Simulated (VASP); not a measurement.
# ScIr2 (Fd-3m) in VASP: single point with r2SCAN

Aim: the single point of ScIr2 with r2SCAN.

Program: VASP 6.6.1. These are calculated values, not measurements. Logs are shortened: lines on timing, memory, paths and dates and some standing lists are left out, and cuts for length are marked.

**1. The cell of the first run**

The structure is cubic, space group Fd-3m (No. 227). The conventional cell has a = 7.359 Å, b = 7.359 Å, c = 7.359 Å, α = 90.00°, β = 90.00°, γ = 90.00°. Within 4.0 Å of Sc (site symmetry -43m) lie 12 Ir at 3.05 Å and 4 Sc at 3.19 Å. Ir (site symmetry -3m) has 6 Ir at 2.60 Å and 6 Sc at 3.05 Å within 3.4 Å.

**2. Single point, r2SCAN**

File POSCAR:

```
ScIr2
1.0
    0.0000000000      3.6794682966      3.6794682966
    3.6794682966      0.0000000000      3.6794682966
    3.6794682966      3.6794682966      0.0000000000
Sc Ir
2 4
Direct
    0.5000000000      0.5000000000      0.5000000000
    0.7500000000      0.7500000000      0.7500000000
    0.1250000000      0.1250000000      0.1250000000
    0.6250000000      0.1250000000      0.1250000000
    0.1250000000      0.1250000000      0.6250000000
    0.1250000000      0.6250000000      0.1250000000
```

File INCAR.step1:

```
SYSTEM = ScIr2
PREC     = Accurate       ! precision mode
ENCUT    = 520            ! plane-wave cutoff, eV
ISMEAR   = 0              ! smearing method
SIGMA    = 0.1            ! smearing width, eV
LREAL    = .False.        ! projectors in reciprocal space
LASPH    = .True.         ! aspherical terms in the spheres
NELM     = 100            ! most SCF steps
NBANDS   = 38             ! bands
GGA      = PE             ! functional
ALGO     = Normal         ! electronic algorithm
EDIFF    = 1E-4           ! SCF threshold, eV
LWAVE    = .True.         ! write WAVECAR
LCHARG   = .False.        ! write CHGCAR
```

File INCAR.step2:

```
SYSTEM = ScIr2
PREC     = Accurate       ! precision mode
ENCUT    = 520            ! plane-wave cutoff, eV
EDIFF    = 1E-6           ! SCF threshold, eV
ISMEAR   = 0              ! smearing method
SIGMA    = 0.1            ! smearing width, eV
LREAL    = .False.        ! projectors in reciprocal space
LASPH    = .True.         ! aspherical terms in the spheres
NELM     = 100            ! most SCF steps
ALGO     = Normal         ! electronic algorithm
ISIF     = 2              ! what is computed and relaxed
LWAVE    = .False.        ! write WAVECAR
LCHARG   = .False.        ! write CHGCAR
METAGGA  = R2SCAN         ! meta-GGA
LMIXTAU  = .True.       
NBANDS   = 38             ! bands
ISTART   = 1
```

File KPOINTS:

```
Automatic mesh
0
Gamma
  8 8 8
  0 0 0
```

Potentials or basis: VASP PAW PBE potentials, release 64 (Sc_sv, Ir).

Started as:

```sh
cat potpaw_PBE.64/Sc_sv/POTCAR potpaw_PBE.64/Ir/POTCAR > POTCAR
cp INCAR.step1 INCAR
mpirun -np 1 vasp_std > vasp.out
cp INCAR.step2 INCAR
mpirun -np 1 vasp_std > vasp.out
```

OUTCAR:

```text
SYSTEM = ScIr2
   PREC = Accurate
   ENCUT = 520
   EDIFF = 1E-6
   ISMEAR = 0
   LREAL = .False.
   LASPH = .True.
   NELM = 100
   ISIF = 2
   METAGGA = R2SCAN
   ISTART = 1

 ion  position               nearest neighbor table
   1  0.500  0.500  0.500-   3 3.05   5 3.05   6 3.05   3 3.05   4 3.05   5 3.05   3 3.05   4 3.05
                             6 3.05   4 3.05   5 3.05   6 3.05   2 3.19   2 3.19   2 3.19   2 3.19
   2  0.750  0.750  0.750-   4 3.05   5 3.05   6 3.05   3 3.05   4 3.05   6 3.05   3 3.05   4 3.05
                             5 3.05   3 3.05   5 3.05   6 3.05   1 3.19   1 3.19   1 3.19   1 3.19
   3  0.125  0.125  0.125-   4 2.60   5 2.60   6 2.60   5 2.60   6 2.60   4 2.60   1 3.05   2 3.05
                             1 3.05   2 3.05   1 3.05   2 3.05
   4  0.625  0.125  0.125-   3 2.60   5 2.60   6 2.60   3 2.60   5 2.60   6 2.60   2 3.05   1 3.05
                             1 3.05   2 3.05   2 3.05   1 3.05
   5  0.125  0.125  0.625-   3 2.60   3 2.60   4 2.60   6 2.60   6 2.60   4 2.60   1 3.05   2 3.05
                             1 3.05   2 3.05   1 3.05   2 3.05
   6  0.125  0.625  0.125-   3 2.60   5 2.60   3 2.60   4 2.60   5 2.60   4 2.60   2 3.05   1 3.05
                             2 3.05   2 3.05   1 3.05   1 3.05

  LATTYP: Found a face centered cubic cell.
 ALAT       =     7.3589365932

  Lattice vectors:

 A1 = (   0.0000000000,   3.6794682966,   3.6794682966)
 A2 = (   3.6794682966,   0.0000000000,   3.6794682966)
 A3 = (   3.6794682966,   3.6794682966,   0.0000000000)

Analysis of symmetry for initial positions (statically):
=====================================================================
 Subroutine PRICEL returns:
 Original cell was already a primitive cell.

 Routine SETGRP: Setting up the symmetry group for a
 face centered cubic supercell.

 Subroutine GETGRP returns: Found 48 space group operations
 (whereof 24 operations were pure point group operations)
 out of a pool of 48 trial point group operations.

The static configuration has the point symmetry T_d .
 The point group associated with its full space group is O_h .

Analysis of symmetry for dynamics (positions and initial velocities):
=====================================================================
 Subroutine PRICEL returns:
 Original cell was already a primitive cell.

 Routine SETGRP: Setting up the symmetry group for a
 face centered cubic supercell.

 Subroutine GETGRP returns: Found 48 space group operations
 (whereof 24 operations were pure point group operations)
 out of a pool of 48 trial point group operations.

[... 107 lines left out ...]
   ENCUT  =  520.0 eV  38.22 Ry    6.18 a.u.   9.68  9.68  9.68*2*pi/ulx,y,z
   NELM   =    100;   NELMIN=  2; NELMDL=  0     # of ELM steps
   EDIFF  = 0.1E-05   stopping-criterion for ELM
   LREAL  =      F    real-space projection
[... 7 lines left out ...]
   TEBEG  =    0.0;   TEEND  =   0.0 temperature during run
   PSTRESS=    0.0 pullay stress
   NELECT =      58.0000    total number of electrons
   NUPDOWN=      -1.0000    fix difference up-down
   EMIN   =  10.00;   EMAX   =-10.00  energy-range for DOS
   EFERMI =   0.00;   METHOD = LEGACY
   ISMEAR =     0;   SIGMA  =   0.10  broadening in eV -4-tet -1-fermi 0-gaus
   EFERMI_NEDOS =   21; number of points for ismear=-14 and -15
   IALGO  =     38    algorithm
   IMIX   =      4    mixing-type and parameters
     AMIX     =   0.40;   BMIX     =  1.00
     AMIX_MAG =   1.60;   BMIX_MAG =  1.00
  volume/ion in A,a.u.               =      16.60       112.05
  Fermi-wavevector in a.u.,A,eV,Ry     =   1.366960  2.583180 25.423565  1.868579
  Thomas-Fermi vector in A             =   2.493055
   LORBIT       =      0    0 simple, 1 ext, 2 COOP (PROOUT), +10 PAW based schemes
   METAGGA = R2SCAN    functional components
   LHFCALC =     F    Hartree Fock is set to
   AEXX    =    0.0000 exact exchange contribution
   IVDW    =     0    specifies the selected vdW correction
   LEPSILON=     F    determine dielectric tensor
   LRPA    =     F    only Hartree local field effects (RPA)
 non-spin polarized calculation
 Gauss-broadening in eV      SIGMA  =   0.10
  energy-cutoff  :      520.00
  volume of cell :       99.63
 maximum number of plane-waves:      2733
   NGX = 19   NGY = 19   NGZ = 19

 number of electron      58.0000004 magnetization

 Free energy of the ion-electron system (eV)
  ---------------------------------------------------
  ext. energy  EPLUGINS =         0.00000000
  ---------------------------------------------------
  free energy    TOTEN  =      -237.17560563 eV

  energy without entropy =     -237.15815514  energy(sigma->0) =     -237.16688039

 E-fermi :   7.5546     XC(G=0): -13.5124

 val. band max:        7.5515665495   @ k =   0.1250   0.1250   0.0000
 cond. band min:       7.5616496286   @ k =   0.2500   0.2500   0.0000
 fundamental gap:      0.0100830791
 Fermi energy:         7.5546395089

 k-point     1 :       0.0000    0.0000    0.0000
  band No.  band energies     occupation
      1     -44.3934      2.00000
      2     -44.3414      2.00000
      3     -22.0921      2.00000
      4     -22.0921      2.00000
      5     -22.0921      2.00000
      6     -21.9553      2.00000
[... 973 lines left out ...]
     37      10.2189      0.00000
     38      10.4233      0.00000

 [... further k-points ...]

------------------------ aborting loop because EDIFF is reached ----------------------------------------

  FORCE on cell =-STRESS in cart. coord.  units (eV):
  Direction    XX          YY          ZZ          XY          YZ          ZX
  --------------------------------------------------------------------------------------
  -------------------------------------------------------------------------------------
  Total        0.8567053      0.8567053      0.8567053      0.0000000      0.0000000      0.0000000
  in kB       13.7770688     13.7770688     13.7770688      0.0000000      0.0000000      0.0000000
  external PRESSURE =      13.7770688 kB  Pullay stress =       0.0000000 kB

 VOLUME and BASIS-vectors are now :
 -----------------------------------------------------------------------------
  energy-cutoff  :      520.00
  volume of cell :       99.63
      direct lattice vectors                 reciprocal lattice vectors
     0.000000000  3.679468297  3.679468297    -0.135889199  0.135889199  0.135889199
     3.679468297  0.000000000  3.679468297     0.135889199 -0.135889199  0.135889199
     3.679468297  3.679468297  0.000000000     0.135889199  0.135889199 -0.135889199

 POSITION                                       TOTAL-FORCE (eV/Angst)
 -----------------------------------------------------------------------------------
      3.67947      3.67947      3.67947        -0.000000     -0.000000     -0.000000
      5.51920      5.51920      5.51920         0.000000      0.000000      0.000000
      0.91987      0.91987      0.91987         0.000000      0.000000     -0.000000
      0.91987      2.75960      2.75960         0.000000      0.000000     -0.000000
      2.75960      2.75960      0.91987         0.000000      0.000000     -0.000000
      2.75960      0.91987      2.75960         0.000000      0.000000     -0.000000
 -----------------------------------------------------------------------------------
    total drift:                               -0.000000     -0.000000      0.000000

  FREE ENERGIE OF THE ION-ELECTRON SYSTEM (eV)
  ---------------------------------------------------
  free  energy   TOTEN  =      -237.1756056315 eV

  energy  without entropy=     -237.1581551447  energy(sigma->0) =     -237.16688039
```

Wall time 9.8 min (1 thread of Intel Xeon Platinum 8259CL at 2.50GHz (Skylake/Cascade Lake), shared host); peak memory 0.31 GiB.

Results:

```yaml
Free_energy: -237.1756 eV
Pressure: 1.4 GPa
Band_gap_on_the_k_mesh: zero (bands 29 and 30 overlap by 0.66 eV)
```

Levels at points of the mesh, in eV from the Fermi level:
```csv
k point,band 25,band 26,band 27,band 28,band 29,band 30,band 31,band 32,band 33,band 34
"(0.00, 0.00, 0.00)",-0.64,-0.64,-0.55,-0.55,-0.32,-0.32,-0.32,1.35,2.21,2.21
"(0.50, 0.00, 0.00)",-0.84,-0.84,-0.78,-0.29,-0.29,0.94,0.94,1.12,1.16,1.16
"(0.50, 0.50, 0.00)",-2.74,-2.74,-0.66,-0.66,-0.54,-0.54,0.55,0.55,2.04,2.04
```

Caveat: the PAW data sets were made with another functional, which shifts forces and pressure a little; spin-orbit coupling is left out, which moves the levels of the heavy elements.
